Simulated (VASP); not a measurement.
# YVO4 (I4_1/amd) in VASP: single point with r2SCAN

Aim: the single point of YVO4 with r2SCAN.

Everything below comes from runs of VASP 6.6.1. Logs are shortened: lines on timing, memory, paths and dates and some standing lists are left out, and cuts for length are marked.

### 1 The cell of the first run

It takes space group I4_1/amd (No. 141, tetragonal). Conventional cell: a = 7.301 Å, b = 7.301 Å, c = 6.351 Å, α = 90.00°, β = 90.00°, γ = 90.00°. Y (site symmetry -4m2) has 8 O at 2.38 to 2.46 Å and 2 V at 3.18 Å within 3.2 Å. Within 2.3 Å of V (site symmetry -4m2) lie 4 O at 1.72 Å. O (site symmetry m) has 1 V at 1.72 Å and 2 Y at 2.38 to 2.46 Å within 2.5 Å.

### 2 Single point, r2SCAN (14.11 Å³/atom)

Input file POSCAR:

```
YVO4
1.0
   -3.6504026151      3.6504026151      3.1755988359
    3.6504026151     -3.6504026151      3.1755988359
    3.6504026151      3.6504026151     -3.1755988359
Y V O
2 2 8
Direct
    0.0000000000      0.0000000000      0.0000000000
    0.7500000000      0.2500000000      0.5000000000
    0.5000000000      0.5000000000      0.0000000000
    0.2500000000      0.7500000000      0.5000000000
    0.5075335610      0.3266486898      0.1808848712
    0.0766486898      0.3957638185      0.3191151288
    0.1457638185      0.3266486898      0.8191151288
    0.0766486898      0.7575335610      0.6808848712
    0.2424664390      0.9233513102      0.3191151288
    0.6733513102      0.4924664390      0.8191151288
    0.6042361815      0.9233513102      0.6808848712
    0.6733513102      0.8542361815      0.1808848712
```

Input file INCAR.step1:

```
SYSTEM = YVO4
  ALGO = Normal
  EDIFF = 1E-4
  ENCUT = 520
  GGA = PE
  ISMEAR = 0
  LASPH = .True.
  LCHARG = .False.
  LREAL = .False.
  LWAVE = .True.
  NBANDS = 60
  NELM = 100
  PREC = Accurate
  SIGMA = 0.02
```

Input file INCAR.step2:

```
SYSTEM = YVO4
  ALGO = Normal
  EDIFF = 1E-6
  ENCUT = 520
  ISIF = 2
  ISMEAR = 0
  ISTART = 1
  LASPH = .True.
  LCHARG = .True.
  LELF = .True.
  LMIXTAU = .True.
  LREAL = .False.
  LVHAR = .True.
  LWAVE = .False.
  METAGGA = R2SCAN
  NBANDS = 60
  NELM = 100
  PREC = Accurate
  SIGMA = 0.02
```

Input file KPOINTS:

```
k-points
0
Gamma
  6 6 6
  0 0 0
```

Potentials or basis: VASP PAW PBE potentials, release 64 (Y_sv, V_sv, O).

Run with:

```bash
> cat potpaw_PBE.64/Y_sv/POTCAR potpaw_PBE.64/V_sv/POTCAR potpaw_PBE.64/O/POTCAR > POTCAR
> cp INCAR.step1 INCAR
> mpirun -np 1 vasp_std > vasp.out
> cp INCAR.step2 INCAR
> mpirun -np 1 vasp_std > vasp.out
```

OUTCAR:

```text
SYSTEM = YVO4
   EDIFF = 1E-6
   ENCUT = 520
   ISIF = 2
   ISMEAR = 0
   ISTART = 1
   LASPH = .True.
   LREAL = .False.
   METAGGA = R2SCAN
   NELM = 100
   PREC = Accurate

 ion  position               nearest neighbor table
   1  0.000  0.000  0.000-   6 2.38  11 2.38   9 2.38   8 2.38   7 2.46  12 2.46   5 2.46  10 2.46
                             3 3.18   3 3.18   2 3.98   2 3.98   2 3.98   2 3.98
   2  0.750  0.250  0.500-   7 2.38  12 2.38  10 2.38   5 2.38  11 2.46   6 2.46   8 2.46   9 2.46
                             4 3.18   4 3.18   1 3.98   1 3.98   1 3.98   1 3.98
   3  0.500  0.500  0.000-   5 1.72  10 1.72   7 1.72  12 1.72   1 3.18   1 3.18
   4  0.250  0.750  0.500-   8 1.72   9 1.72   6 1.72  11 1.72   2 3.18   2 3.18
   5  0.508  0.327  0.181-   3 1.72   2 2.38   1 2.46
   6  0.077  0.396  0.319-   4 1.72   1 2.38   2 2.46
   7  0.146  0.327  0.819-   3 1.72   2 2.38   1 2.46
   8  0.077  0.758  0.681-   4 1.72   1 2.38   2 2.46
   9  0.242  0.923  0.319-   4 1.72   1 2.38   2 2.46
  10  0.673  0.492  0.819-   3 1.72   2 2.38   1 2.46
  11  0.604  0.923  0.681-   4 1.72   1 2.38   2 2.46
  12  0.673  0.854  0.181-   3 1.72   2 2.38   1 2.46

  LATTYP: Found a body centered tetragonal cell.
 ALAT       =     7.3008052302
 C/A-ratio  =     0.8699311201

  Lattice vectors:

 A1 = (  -3.6504026151,   3.6504026151,   3.1755988359)
 A2 = (   3.6504026151,  -3.6504026151,   3.1755988359)
 A3 = (   3.6504026151,   3.6504026151,  -3.1755988359)

Analysis of symmetry for initial positions (statically):
=====================================================================
 Subroutine PRICEL returns:
 Original cell was already a primitive cell.

 Routine SETGRP: Setting up the symmetry group for a
 body centered tetragonal supercell.

 Subroutine GETGRP returns: Found 16 space group operations
 (whereof  8 operations were pure point group operations)
 out of a pool of 16 trial point group operations.

The static configuration has the point symmetry D_2d.
 The point group associated with its full space group is D_4h.

Analysis of symmetry for dynamics (positions and initial velocities):
=====================================================================
 Subroutine PRICEL returns:
 Original cell was already a primitive cell.

 Routine SETGRP: Setting up the symmetry group for a
 body centered tetragonal supercell.

 Subroutine GETGRP returns: Found 16 space group operations
 (whereof  8 operations were pure point group operations)
 out of a pool of 16 trial point group operations.

The dynamic configuration has the point symmetry D_2d.
 The point group associated with its full space group is D_4h.

 Subroutine INISYM returns: Found 16 space group operations
 (whereof  8 operations are pure point group operations),
 and found     1 'primitive' translations

----------------------------------------------------------------------------------------

                                     Primitive cell

  volume of cell :     169.2650

  direct lattice vectors                    reciprocal lattice vectors
    -3.650402615  3.650402615  3.175598836     0.000000000  0.136971193  0.157450618
     3.650402615 -3.650402615  3.175598836     0.136971193  0.000000000  0.157450618
     3.650402615  3.650402615 -3.175598836     0.136971193  0.136971193  0.000000000

  length of vectors
     6.060965804  6.060965804  6.060965804     0.208690692  0.208690692  0.193706518

  position of ions in fractional coordinates (direct lattice)
     0.000000000  0.000000000  0.000000000
     0.750000000  0.250000000  0.500000000
     0.500000000  0.500000000  0.000000000
     0.250000000  0.750000000  0.500000000
     0.507533561  0.326648690  0.180884871
     0.076648690  0.395763819  0.319115129
     0.145763819  0.326648690  0.819115129
     0.076648690  0.757533561  0.680884871
     0.242466439  0.923351310  0.319115129
     0.673351310  0.492466439  0.819115129
     0.604236181  0.923351310  0.680884871
     0.673351310  0.854236181  0.180884871

  ion indices of the primitive-cell ions
   primitive index   ion index
                 1           1
                 2           2
                 3           3
                 4           4
                 5           5
                 6           6
                 7           7
                 8           8
                 9           9
                10          10
                11          11
                12          12

----------------------------------------------------------------------------------------

 KPOINTS: k-points

Automatic generation of k-mesh.
 Grid dimensions read from file:
 generate k-points for:    6    6    6

 Generating k-lattice:

  Cartesian coordinates                     Fractional coordinates (reciprocal lattice)
     0.000000000  0.022828532  0.026241770     0.166666667  0.000000000  0.000000000
     0.022828532  0.000000000  0.026241770     0.000000000  0.166666667  0.000000000
     0.022828532  0.022828532  0.000000000     0.000000000  0.000000000  0.166666667

  Length of vectors
     0.034781782  0.034781782  0.032284420

  Shift w.r.t. Gamma in fractional coordinates (k-lattice)
     0.000000000  0.000000000  0.000000000

 Subroutine IBZKPT returns following result:
 ===========================================

 Found     30 irreducible k-points:

 Following reciprocal coordinates:
            Coordinates               Weight
  0.000000  0.000000  0.000000      1.000000
  0.166667  0.000000 -0.000000      8.000000
  0.333333  0.000000 -0.000000      8.000000
  0.500000  0.000000  0.000000      4.000000
  0.166667  0.166667 -0.000000      8.000000
  0.333333  0.166667 -0.000000     16.000000
[... 16 lines left out ...]
 -0.333333 -0.333333  0.166667      8.000000
 -0.166667 -0.333333  0.166667      8.000000
 [... further k-points ...]
   k-points           NKPTS =     30   k-points in BZ     NKDIM =     30   number of bands    NBANDS=     60
   number of dos      NEDOS =    301   number of ions     NIONS =     12
   total plane-waves  NPLWV = 110592
   dimension x,y,z NGX =    48 NGY =   48 NGZ =   48
   dimension x,y,z NGXF=    96 NGYF=   96 NGZF=   96
   ions per type =               2   2   8
   NGX,Y,Z   is equivalent  to a cutoff of  13.17, 13.17, 13.17 a.u.
   NGXF,Y,Z  is equivalent  to a cutoff of  26.33, 26.33, 26.33 a.u.
 SYSTEM =  YVO4
   PREC   = accura    normal or accurate (medium, high low for compatibility)
   ISTART =      1    job   : 0-new  1-cont  2-samecut
   ICHARG =      0    charge: 1-file 2-atom 10-const
   ISPIN  =      1    spin polarized calculation?
   LNONCOLLINEAR =      F non collinear calculations
   LSORBIT =      F    spin-orbit coupling
   LASPH  =      T    aspherical Exc in radial PAW
   ENCUT  =  520.0 eV  38.22 Ry    6.18 a.u.  11.27 11.27 11.27*2*pi/ulx,y,z
   NELM   =    100;   NELMIN=  2; NELMDL=  0     # of ELM steps
   EDIFF  = 0.1E-05   stopping-criterion for ELM
   LREAL  =      F    real-space projection
   EDIFFG = 0.1E-04   stopping-criterion for IOM
   NSW    =      0    number of steps for IOM
   IBRION =     -1    ionic relax: 0-MD 1-quasi-New 2-CG
   NFREE  =      0    steps in history (QN), initial steepest desc. (CG)
   ISIF   =      2    stress and relaxation
   ISYM   =      2    0-nonsym 1-usesym 2-fastsym
   POTIM  = 0.5000    time-step for ionic-motion
   TEBEG  =    0.0;   TEEND  =   0.0 temperature during run
   PSTRESS=    0.0 pullay stress
   NELECT =      96.0000    total number of electrons
   NUPDOWN=      -1.0000    fix difference up-down
   EMIN   =  10.00;   EMAX   =-10.00  energy-range for DOS
   EFERMI =   0.00;   METHOD = LEGACY
   ISMEAR =     0;   SIGMA  =   0.02  broadening in eV -4-tet -1-fermi 0-gaus
   EFERMI_NEDOS =   21; number of points for ismear=-14 and -15
   IALGO  =     38    algorithm
   IMIX   =      4    mixing-type and parameters
     AMIX     =   0.40;   BMIX     =  1.00
     AMIX_MAG =   1.60;   BMIX_MAG =  1.00
  volume/ion in A,a.u.               =      14.11        95.19
  Fermi-wavevector in a.u.,A,eV,Ry     =   1.355115  2.560796 24.984881  1.836337
  Thomas-Fermi vector in A             =   2.482230
   LORBIT       =      0    0 simple, 1 ext, 2 COOP (PROOUT), +10 PAW based schemes
   METAGGA = R2SCAN    functional components
   LHFCALC =     F    Hartree Fock is set to
   AEXX    =    0.0000 exact exchange contribution
   IVDW    =     0    specifies the selected vdW correction
   LEPSILON=     F    determine dielectric tensor
   LRPA    =     F    only Hartree local field effects (RPA)
 non-spin polarized calculation
 Gauss-broadening in eV      SIGMA  =   0.02
  energy-cutoff  :      520.00
  volume of cell :      169.26
 maximum number of plane-waves:      4604
 NGX is ok and might be reduce to    48
   NGX = 23   NGY = 23   NGZ = 23

 number of electron      95.9999989 magnetization

 Free energy of the ion-electron system (eV)
  ---------------------------------------------------
  ext. energy  EPLUGINS =         0.00000000
  ---------------------------------------------------
  free energy    TOTEN  =      -156.08831355 eV

  energy without entropy =     -156.08831355  energy(sigma->0) =     -156.08831355

 E-fermi :   0.8639     XC(G=0): -10.5162

 val. band max:        0.6078874825   @ k =   0.0000   0.0000   0.0000
 cond. band min:       3.9058469502   @ k =   0.0000   0.0000   0.0000
 fundamental gap:      3.2979594678
 Fermi energy:         0.8638758400

 k-point     1 :       0.0000    0.0000    0.0000
  band No.  band energies     occupation
      1     -65.4942      2.00000
      2     -65.4939      2.00000
      3     -40.7512      2.00000
      4     -40.7338      2.00000
      5     -38.4332      2.00000
      6     -38.4330      2.00000
[... 1501 lines left out ...]
     59       8.0047      0.00000
     60       8.0079      0.00000

 [... further k-points ...]

------------------------ aborting loop because EDIFF is reached ----------------------------------------

  FORCE on cell =-STRESS in cart. coord.  units (eV):
  Direction    XX          YY          ZZ          XY          YZ          ZX
  --------------------------------------------------------------------------------------
  -------------------------------------------------------------------------------------
  Total       -6.4485159     -6.4485159     -6.0211912      0.0000000      0.0000000      0.0000000
  in kB      -61.0384084    -61.0384084    -56.9935677      0.0000000      0.0000000      0.0000000
  external PRESSURE =     -59.6901282 kB  Pullay stress =       0.0000000 kB

 VOLUME and BASIS-vectors are now :
 -----------------------------------------------------------------------------
  energy-cutoff  :      520.00
  volume of cell :      169.26
      direct lattice vectors                 reciprocal lattice vectors
    -3.650402615  3.650402615  3.175598836     0.000000000  0.136971193  0.157450618
     3.650402615 -3.650402615  3.175598836     0.136971193  0.000000000  0.157450618
     3.650402615  3.650402615 -3.175598836     0.136971193  0.136971193  0.000000000

 POSITION                                       TOTAL-FORCE (eV/Angst)
 -----------------------------------------------------------------------------------
      0.00000      0.00000      0.00000         0.000000     -0.000000     -0.000000
     -0.00000      3.65040      1.58780        -0.000000     -0.000000     -0.000000
      0.00000      0.00000      3.17560         0.000000     -0.000000     -0.000000
      3.65040     -0.00000      1.58780        -0.000000     -0.000000     -0.000000
      0.00000      1.32061      2.07461         0.000000      0.164705     -0.122097
      2.32980      0.00000      0.48681        -0.164705     -0.000000     -0.122097
      3.65040      2.32980     -1.10099        -0.000000     -0.164705     -0.122097
      4.97101     -0.00000      0.48681         0.164705     -0.000000     -0.122097
      3.65040     -1.32061      2.68879        -0.000000     -0.164705      0.122097
      2.32980      3.65040      1.10099        -0.164705     -0.000000      0.122097
      3.65040      1.32061      2.68879         0.000000      0.164705      0.122097
      1.32061     -0.00000      4.27659         0.164705      0.000000      0.122097
 -----------------------------------------------------------------------------------
    total drift:                                0.000000      0.000000     -0.000000

  FREE ENERGIE OF THE ION-ELECTRON SYSTEM (eV)
  ---------------------------------------------------
  free  energy   TOTEN  =      -156.0883135490 eV

  energy  without entropy=     -156.0883135490  energy(sigma->0) =     -156.08831355
```

Wall time 22 min (1 thread of Intel Xeon 6975P-C, shared host); peak memory 0.54 GiB.

Results:

- Free energy: -156.0883 eV
- Pressure: -6.0 GPa
- Largest force: 0.205 eV/Å
- Band gap on the k mesh: 3.30 eV

Forces in eV/Å, atoms in the order of the input:
```
Y    0.000  0.000  0.000
Y    0.000  0.000  0.000
V    0.000  0.000  0.000
V    0.000  0.000  0.000
O    0.000  0.165 -0.122
O   -0.165  0.000 -0.122
O    0.000 -0.165 -0.122
O    0.165  0.000 -0.122
O    0.000 -0.165  0.122
O   -0.165  0.000  0.122
O    0.000  0.165  0.122
O    0.165  0.000  0.122
```

Levels at points of the mesh, in eV from the valence-band top:
```
           k point  band 44  band 45  band 46  band 47  band 48  band 49  band 50  band 51  band 52  band 53
(0.00, 0.00, 0.00)    -0.45    -0.40    -0.36    -0.36     0.00     3.30     3.94     4.17     4.23     4.53
(0.50, 0.00, 0.00)    -1.03    -0.83    -0.69    -0.18    -0.12     3.99     4.09     4.10     4.11     4.85
(0.50, 0.50, 0.00)    -0.80    -0.73    -0.73    -0.34    -0.34     3.95     3.95     4.08     4.08     4.98
(0.50, 0.50, 0.50)    -0.88    -0.71    -0.71    -0.58    -0.58     3.99     3.99     4.22     4.22     5.04
```

Caveat: the cell stands under tension; the PAW data sets were made with another functional, which shifts forces and pressure a little.
